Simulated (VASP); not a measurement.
# Driving VASP from ASE on BW

Do ASE scripts that read BW from different structure formats give one answer, and do several routes find one equilibrium volume? All runs use PBEsol. Left out of this account: 1 further run (fields: a reference on another mesh). The start is a cell from a database of measured crystal structures.

Main program and level: VASP 6.6.1; PBEsol; plane waves and PAW (B, W).

Most raw output is cut from this account.

### Step 1. Set-up

The structure is tetragonal, space group I4_1/amd (No. 141). Conventional cell: a = 3.115 Å, b = 3.115 Å, c = 16.930 Å, α = 90.00°, β = 90.00°, γ = 90.00°. Nearest to B lie 2 B at 1.74 Å and 7 W at 2.24 to 2.62 Å. Nearest to W lie 7 B at 2.24 to 2.62 Å. Farther neighbours are not listed.

### Step 2. A single point (PBEsol, through ASE)

A single point through ASE, with the structure read from a POSCAR.

Input file run.py:

```python
import numpy as np
from ase.calculators.vasp import Vasp
from ase.io import read
from ase.dft.bandgap import bandgap

atoms = read('structure.vasp')

calc = Vasp(
    xc='pbesol',
    pp='PBE',
    prec='Accurate',
    encut=420,
    ediff=1e-06,
    nelm=100,
    ismear=-1,
    sigma=0.05,
    lreal=False,
    algo='Normal',
    nbands=26,
    lasph=True,
    lorbit=11,
    lwave=False,
    lcharg=False,
    kpar=8,
    isif=2,
    pp_version='64',
    setups={'B': '', 'W': ''},
    kpts=(10, 10, 10),
    gamma=True,
    txt='vasp.out',
)
atoms.calc = calc

print("energy (eV):", round(atoms.get_potential_energy(), 6))
print("Fermi level (eV):", round(calc.get_fermi_level(), 4))
print("forces (eV/A):")
print(np.round(atoms.get_forces(), 4))
print("stress (GPa, Voigt, tension positive):", np.round(atoms.get_stress() * 160.21766, 3))
gap, p1, p2 = bandgap(calc, direct=False)
print("gap on the mesh (eV):", round(gap, 4))
```

Input file structure.vasp:

```
BW
1.0
    0.0000000000     -3.1150000000      0.0000000000
   -3.1150000000      0.0000000000      0.0000000000
    1.5575000000     -1.5575000000     -8.4650000000
B W
4 4
Direct
    0.3520000000      0.6480000000      0.2960000000
    0.1020000000      0.3980000000      0.7960000000
    0.3980000000      0.1020000000      0.2040000000
    0.6480000000      0.3520000000      0.7040000000
    0.1970000000      0.8030000000      0.6060000000
    0.9470000000      0.5530000000      0.1060000000
    0.5530000000      0.9470000000      0.8940000000
    0.8030000000      0.1970000000      0.3940000000
```

PAW data sets: B and W (PBE family, release 64).

The run is started by

```sh
$ export ASE_VASP_COMMAND="mpirun -np 8 vasp_std"
$ python run.py
```

Wall time 15 s (8 MPI ranks of Intel Xeon 6975P-C (Granite Rapids), shared host); peak memory 2.1 GiB.

The PAW data sets were made with PBE, which is usual practice but a small mismatch for other functionals. At this level the cell is under a pressure of 2.6 GPa, so at these settings it is away from equilibrium. The data set W keeps the semicore shell frozen, which is cheaper and a little less accurate.

Numbers from this step:

| Item | Value |
| --- | --- |
| SCF cycles | 13 |
| electrons | 36 |
| bands | 26 |
| irreducible k-points | 102 |
| symmetry operations | 16 |
| free energy (TOTEN) | -86.5533 eV |
| energy at zero smearing | -86.5408 eV |
| Fermi energy | 9.314 eV |
| pressure | 2.633 GPa |
| metallic | yes |

Force by atom:

```tsv
atom	x (eV/Å)	y (eV/Å)	z (eV/Å)	size
B1	0.00	0.00	-2.11	2.11
B2	0.00	0.00	-2.11	2.11
B3	0.00	0.00	2.11	2.11
B4	0.00	0.00	2.11	2.11
W5	0.00	0.00	0.62	0.62
W6	0.00	0.00	0.62	0.62
W7	0.00	0.00	-0.62	0.62
W8	0.00	0.00	-0.62	0.62
```

The pressure is 2.63 GPa and the largest force 2.106 eV/Å, so the cell is not at a minimum at these settings.

### Step 3. A single point (PBEsol, through ASE), try 2

System of this step: BW. The structure is tetragonal, space group I4_1/amd (No. 141). The conventional cell has a = 3.115 Å, b = 3.115 Å, c = 16.930 Å, α = 90.00°, β = 90.00°, γ = 90.00°. Nearest to B lie 2 B at 1.74 Å and 7 W at 2.24 to 2.62 Å. Nearest to W lie 7 B at 2.24 to 2.62 Å. Farther neighbours are not listed.

The single point through ASE, with the structure read from a CIF with its space group. The file expands to the conventional cell of 16 atoms, on a 9×9×2 mesh.

Changes to run.py since step 2:

```diff
@@ -5,3 +5,3 @@
 
-atoms = read('structure.vasp')
+atoms = read('BW.cif')
 
@@ -18,3 +18,3 @@
     algo='Normal',
-    nbands=26,
+    nbands=52,
     lasph=True,
@@ -27,3 +27,3 @@
     setups={'B': '', 'W': ''},
-    kpts=(10, 10, 10),
+    kpts=(9, 9, 2),
     gamma=True,
```

Input file BW.cif:

```cif
data_BW
_cell_length_a 3.11500000
_cell_length_b 3.11500000
_cell_length_c 16.93000000
_cell_angle_alpha 90.00000000
_cell_angle_beta 90.00000000
_cell_angle_gamma 90.00000000
_space_group_name_H-M_alt 'I4_1/amd'
_space_group_name_Hall 'I 4bw 2bw -1bw'
_space_group_IT_number 141
loop_
_space_group_symop_operation_xyz
'x,y,z'
'-y,x+1/2,z+1/4'
'-x+1/2,-y+1/2,z+1/2'
'y+1/2,-x,z+3/4'
'x,-y+1/2,-z+1/4'
'-y,-x,-z'
'-x+1/2,y,-z+3/4'
'y+1/2,x+1/2,-z+1/2'
'-x,-y+1/2,-z+1/4'
'y,-x,-z'
'x+1/2,y,-z+3/4'
'-y+1/2,x+1/2,-z+1/2'
'-x,y,z'
'y,x+1/2,z+1/4'
'x+1/2,-y+1/2,z+1/2'
'-y+1/2,-x,z+3/4'
'x+1/2,y+1/2,z+1/2'
'-y+1/2,x,z+3/4'
'-x,-y,z'
'y,-x+1/2,z+1/4'
'x+1/2,-y,-z+3/4'
'-y+1/2,-x+1/2,-z+1/2'
'-x,y+1/2,-z+1/4'
'y,x,-z'
'-x+1/2,-y,-z+3/4'
'y+1/2,-x+1/2,-z+1/2'
'x,y+1/2,-z+1/4'
'-y,x,-z'
'-x+1/2,y+1/2,z+1/2'
'y+1/2,x,z+3/4'
'x,-y,z'
'-y,-x+1/2,z+1/4'
loop_
_atom_site_label
_atom_site_type_symbol
_atom_site_symmetry_multiplicity
_atom_site_Wyckoff_symbol
_atom_site_fract_x
_atom_site_fract_y
_atom_site_fract_z
_atom_site_occupancy
B1 B 8 e 0.0000000000 0.0000000000 0.3520000000 1
W1 W 8 e 0.0000000000 0.0000000000 0.1970000000 1
```

Wall time 25 s (8 MPI ranks); peak memory 2.8 GiB; 2.7 min of CPU time.

This step gave:

```yaml
scf_cycles: 14
electrons: 72
bands: 52
irreducible_k_points: 30
free_energy_toten: -173.1327 eV
energy_at_zero_smearing: -173.1125 eV
fermi_energy: 9.346 eV
pressure: 2.621 GPa
```

Force by atom:

```tsv
atom	x (eV/Å)	y (eV/Å)	z (eV/Å)	size
B1	0.00	0.00	-2.11	2.11
B2	0.00	0.00	-2.11	2.11
B3	0.00	0.00	-2.11	2.11
B4	0.00	0.00	-2.11	2.11
B5	0.00	0.00	2.11	2.11
B6	0.00	0.00	2.11	2.11
B7	0.00	0.00	2.11	2.11
B8	0.00	0.00	2.11	2.11
W9	0.00	0.00	0.59	0.59
W10	0.00	0.00	0.59	0.59
W11	0.00	0.00	0.59	0.59
W12	0.00	0.00	0.59	0.59
W13	0.00	0.00	-0.59	0.59
W14	0.00	0.00	-0.59	0.59
W15	0.00	0.00	-0.59	0.59
W16	0.00	0.00	-0.59	0.59
```

The energy lies -1.93 meV an atom from the first script, since this cell and mesh sample the zone at other points.

### Step 4. Full relaxation (PBEsol, through ASE)

System of this step: BW. Symmetry: I4_1/amd, No. 141, tetragonal system. The conventional cell has a = 3.115 Å, b = 3.115 Å, c = 16.930 Å, α = 90.00°, β = 90.00°, γ = 90.00°. Nearest to B lie 2 B at 1.74 Å and 7 W at 2.24 to 2.62 Å. Nearest to W lie 7 B at 2.24 to 2.62 Å. Farther neighbours are not listed.

Properties are meant for the cell that this level of theory prefers, so cell and atoms are relaxed first (ISIF = 3) until forces and stress are small; EDIFFG sets the threshold.

Changes to run.py since step 3:

```diff
@@ -3,3 +3,2 @@
 from ase.io import read
-from ase.dft.bandgap import bandgap
 
@@ -18,3 +17,3 @@
     algo='Normal',
-    nbands=52,
+    nbands=26,
     lasph=True,
@@ -24,6 +23,9 @@
     kpar=8,
-    isif=2,
+    ibrion=2,
+    nsw=60,
+    isif=3,
+    ediffg=-0.01,
     pp_version='64',
     setups={'B': '', 'W': ''},
-    kpts=(9, 9, 2),
+    kpts=(10, 10, 10),
     gamma=True,
@@ -38,3 +40,5 @@
 print("stress (GPa, Voigt, tension positive):", np.round(atoms.get_stress() * 160.21766, 3))
-gap, p1, p2 = bandgap(calc, direct=False)
-print("gap on the mesh (eV):", round(gap, 4))
+print("cell (A, degrees):", np.round(atoms.cell.cellpar(), 4))
+print("volume (A^3):", round(atoms.get_volume(), 4))
+print("positions:")
+print(np.round(atoms.get_scaled_positions(), 5))
```

Input file BW.cif:

```cif
data_BW
_cell_length_a 3.11500000
_cell_length_b 3.11500000
_cell_length_c 8.74687587
_cell_angle_alpha 100.25698888
_cell_angle_beta 79.74301112
_cell_angle_gamma 90.00000000
_space_group_name_H-M_alt 'P1'
_space_group_name_Hall 'P 1'
_space_group_IT_number 1
loop_
_space_group_symop_operation_xyz
'x,y,z'
loop_
_atom_site_label
_atom_site_type_symbol
_atom_site_symmetry_multiplicity
_atom_site_Wyckoff_symbol
_atom_site_fract_x
_atom_site_fract_y
_atom_site_fract_z
_atom_site_occupancy
B1 B 1 a 0.3520000000 0.6480000000 0.2960000000 1
B2 B 1 a 0.1020000000 0.3980000000 0.7960000000 1
B3 B 1 a 0.3980000000 0.1020000000 0.2040000000 1
B4 B 1 a 0.6480000000 0.3520000000 0.7040000000 1
W1 W 1 a 0.1970000000 0.8030000000 0.6060000000 1
W2 W 1 a 0.9470000000 0.5530000000 0.1060000000 1
W3 W 1 a 0.5530000000 0.9470000000 0.8940000000 1
W4 W 1 a 0.8030000000 0.1970000000 0.3940000000 1
```

Run time: 1.7 min. Hardware: 8 MPI ranks; peak memory 2.4 GiB.

The run keeps the 16 symmetry operations of its start, so it cannot find a distortion of lower symmetry.

Step by step:

```tsv
step	energy less that of the first step (eV)	largest force (eV/Å)	pressure (GPa)	volume (Å³)
1	0.0000	2.1064	2.63	82.14
2	-0.3939	0.8667	-9.72	84.15
3	-0.4047	0.6812	-8.31	83.86
4	-0.3741	0.3798	16.62	78.61
5	-0.5273	0.5066	2.56	81.30
6	-0.5639	0.2325	-0.28	82.01
7	-0.5666	0.0779	0.27	81.86
8	-0.5672	0.0181	-0.63	82.04
9	-0.5673	0.0169	-0.37	81.99
10	-0.5674	0.0266	0.33	81.83
11	-0.5675	0.0114	0.03	81.90
12	-0.5675	0.0106	0.02	81.90
13	-0.5675	0.0051	0.01	81.90
```

```tsv
conventional cell, symmetrised	before	after	change
a (Å)	3.115	3.118	+0.1 %
b (Å)	3.115	3.118	+0.1 %
c (Å)	16.930	16.848	-0.5 %
volume (Å³/atom)	10.27	10.24	-0.3 %
```

The atoms that moved most (Å, as changes of fractional coordinates times the final cell):

```tsv
atom	dx	dy	dz	length
B1	0.000	0.000	0.139	0.139
B3	0.000	0.000	-0.139	0.139
B4	0.000	0.000	-0.139	0.139
B2	0.000	0.000	0.139	0.139
```

The relaxed structure:

```xyz
8
Lattice="3.1181 0.0000 0.0000 0.0000 3.1181 0.0000 1.5590 -1.5590 8.4240" Properties=species:S:1:pos:R:3 pbc="T T T"
B     1.5590    1.5590    2.6327
B     1.5590    0.0000    6.8447
B     1.5590    0.0000    1.5793
B     3.1181    0.0000    5.7913
W     1.5590    1.5590    5.1034
W     3.1181    1.5590    0.8914
W     3.1181    1.5590    7.5326
W     3.1181    0.0000    3.3206
```

Numbers from this step:

```yaml
electrons: 36
bands: 26
irreducible_k_points: 102
free_energy_toten: -87.1208 eV
energy_at_zero_smearing: -87.1103 eV
fermi_energy: 9.419 eV
pressure: 0.01268 GPa
scf_cycles_over_all_ionic_steps: 81
```

It ends with a largest force of 0.005 eV/Å and a pressure of 0.01 GPa.

### Step 5. Equation of state by an ASE loop (PBEsol)

An ASE loop scales the volume and fits the energies, which gives the bulk modulus from energies alone.

Input file run.py:

```python
import numpy as np
from ase.calculators.vasp import Vasp
from ase.io import read
from ase.eos import EquationOfState
from ase.units import GPa

atoms = read('structure.vasp')

calc = Vasp(
    xc='pbesol',
    pp='PBE',
    prec='Accurate',
    encut=420,
    ediff=1e-06,
    nelm=100,
    ismear=-1,
    sigma=0.05,
    lreal=False,
    algo='Normal',
    nbands=26,
    lasph=True,
    lorbit=11,
    lwave=False,
    lcharg=False,
    kpar=8,
    isif=2,
    pp_version='64',
    setups={'B': '', 'W': ''},
    kpts=(10, 10, 10),
    gamma=True,
    txt='vasp.out',
)
atoms.calc = calc

cell, volumes, energies = atoms.get_cell(), [], []
for x in [0.94, 0.96, 0.98, 1.0, 1.02, 1.04, 1.06]:
    atoms.set_cell(cell * x ** (1 / 3), scale_atoms=True)
    volumes.append(atoms.get_volume())
    energies.append(atoms.get_potential_energy())
    print(f"{x:.2f}  V = {volumes[-1]:.4f} A^3  E = {energies[-1]:.6f} eV")
v0, e0, b0 = EquationOfState(volumes, energies, eos="birchmurnaghan").fit()
print(f"V0 = {v0:.4f} A^3  E0 = {e0:.6f} eV  B0 = {b0 / GPa:.2f} GPa")
```

structure.vasp is that of step 2.

Run time: 2.1 min. Hardware: 8 MPI ranks; peak memory 2.3 GiB.

Numbers from this step:

```
bulk modulus                  : 364.1 GPa
equilibrium volume of the fit : 10.34 Å³/atom
```

The fitted volume lies +1.00 % from the relaxed one.

### Step 6. Relaxation driven by ASE (PBEsol)

Here ASE drives the relaxation and calls VASP for forces and stress at each step.

Input file run.py:

```python
import numpy as np
from ase.calculators.vasp import Vasp
from ase import Atoms
from ase.optimize import BFGS
from ase.filters import FrechetCellFilter

atoms = Atoms(['B', 'B', 'B', 'B', 'W', 'W', 'W', 'W'],
              cell=[[0.0, -3.115, 0.0], [-3.115, 0.0, 0.0], [1.5575, -1.5575, -8.465]],
              scaled_positions=[[0.352, 0.648, 0.296], [0.102, 0.398, 0.796], [0.398, 0.102, 0.204], [0.648, 0.352, 0.704], [0.197, 0.803, 0.606], [0.947, 0.553, 0.106], [0.553, 0.947, 0.894], [0.803, 0.197, 0.394]],
              pbc=True)

calc = Vasp(
    xc='pbesol',
    pp='PBE',
    prec='Accurate',
    encut=420,
    ediff=1e-06,
    nelm=100,
    ismear=-1,
    sigma=0.05,
    lreal=False,
    algo='Normal',
    nbands=26,
    lasph=True,
    lorbit=11,
    lwave=False,
    lcharg=False,
    kpar=8,
    isif=2,
    pp_version='64',
    setups={'B': '', 'W': ''},
    kpts=(10, 10, 10),
    gamma=True,
    txt='vasp.out',
)
atoms.calc = calc

BFGS(FrechetCellFilter(atoms)).run(fmax=0.02, steps=30)
print("cell (A, degrees):", np.round(atoms.cell.cellpar(), 4))
print("volume (A^3):", round(atoms.get_volume(), 4))
print("energy (eV):", round(atoms.get_potential_energy(), 6))
print("Fermi level (eV):", round(calc.get_fermi_level(), 4))
print("forces (eV/A):")
print(np.round(atoms.get_forces(), 4))
print("stress (GPa, Voigt, tension positive):", np.round(atoms.get_stress() * 160.21766, 3))
```

It took 4.4 min on 8 MPI ranks; peak memory 2.2 GiB.

Numbers from this step:

* optimizer steps: 13
* volume after bfgs: 10.24 Å³/atom

### Step 7. A single point (PBEsol, through ASE), changed input

A single point gives energy, forces and stress at these settings. Some settings are moved from the usual, to see what they do.

Changes to run.py since step 6:

```diff
@@ -3,4 +3,3 @@
 from ase import Atoms
-from ase.optimize import BFGS
-from ase.filters import FrechetCellFilter
+from ase.dft.bandgap import bandgap
 
@@ -20,3 +19,3 @@
     sigma=0.05,
-    lreal=False,
+    lreal='Auto',
     algo='Normal',
@@ -37,5 +36,2 @@
 
-BFGS(FrechetCellFilter(atoms)).run(fmax=0.02, steps=30)
-print("cell (A, degrees):", np.round(atoms.cell.cellpar(), 4))
-print("volume (A^3):", round(atoms.get_volume(), 4))
 print("energy (eV):", round(atoms.get_potential_energy(), 6))
@@ -45 +41,3 @@
 print("stress (GPa, Voigt, tension positive):", np.round(atoms.get_stress() * 160.21766, 3))
+gap, p1, p2 = bandgap(calc, direct=False)
+print("gap on the mesh (eV):", round(gap, 4))
```

Elapsed: 35 s, on 8 MPI ranks; peak memory 2 GiB.

This step gave:

```yaml
scf_cycles: 13
free_energy_toten: -86.5545 eV
energy_at_zero_smearing: -86.5421 eV
fermi_energy: 9.314 eV
pressure: 2.630 GPa
```

Force by atom:

```tsv
atom	x (eV/Å)	y (eV/Å)	z (eV/Å)	size
B1	0.00	0.00	-2.11	2.11
B2	0.00	0.00	-2.11	2.11
B3	0.00	0.00	2.11	2.11
B4	0.00	0.00	2.11	2.11
W5	0.00	0.00	0.62	0.62
W6	0.00	0.00	0.62	0.62
W7	0.00	0.00	-0.62	0.62
W8	0.00	0.00	-0.62	0.62
```

Against the sound run “A single point (PBEsol, through ASE)”, the energy at zero smearing moves by -0.2 meV an atom, the pressure by -0.00 GPa and the Fermi level by +0.00 eV.

### Step 8. Side by side

| run | atoms | mesh | energy (eV/atom) | pressure (GPa) |
| --- | --- | --- | --- | --- |
| ASE, structure read from a POSCAR | 8 | 10×10×10 | -10.81760 | 2.633 |
| ASE, structure read from a CIF with its space group | 16 | 9×9×2 | -10.81953 | 2.621 |

### Step 9. Outcome

```json
{
 "energy, ASE, structure read from a POSCAR": "-10.81760 eV/atom",
 "energy, ASE, structure read from a CIF with its space group": "-10.81953 eV/atom",
 "volume from VASP's own relaxation": "10.24 Å³/atom",
 "volume from the fit of the ASE volume loop": "10.34 Å³/atom",
 "volume from BFGS in ASE": "10.24 Å³/atom"
}
```

**Reading.** With the structure read from a CIF with its space group, ASE's run differs from the first script by -1.9 meV an atom, on the larger cell and its own mesh. The routes to the equilibrium volume agree within 1.01 %. VASP's relaxation keeps the plane waves of its start, while ASE starts VASP afresh at each cell, and a loop at fixed shape can't relax anything but the volume.

[Lines on the potential files, build, host, timing and source positions are cut from VASP's logs without a mark.]

[Logs are printed without paths, hosts, clocks, repeated set-up lines and the standing remarks that a program may print on its own settings, such as how far it seeks lower states.]

[Hosts, paths, dates, database ids (printed as entryN), source tags and the programs' standing remarks are cut or masked in the printed files.]

[A measured line is paired with the nearest computed mode of its activity, which favours agreement.]

[In band tables of VASP the shares of atoms and orbitals are scaled to a sum of 1 inside the atoms' spheres.]
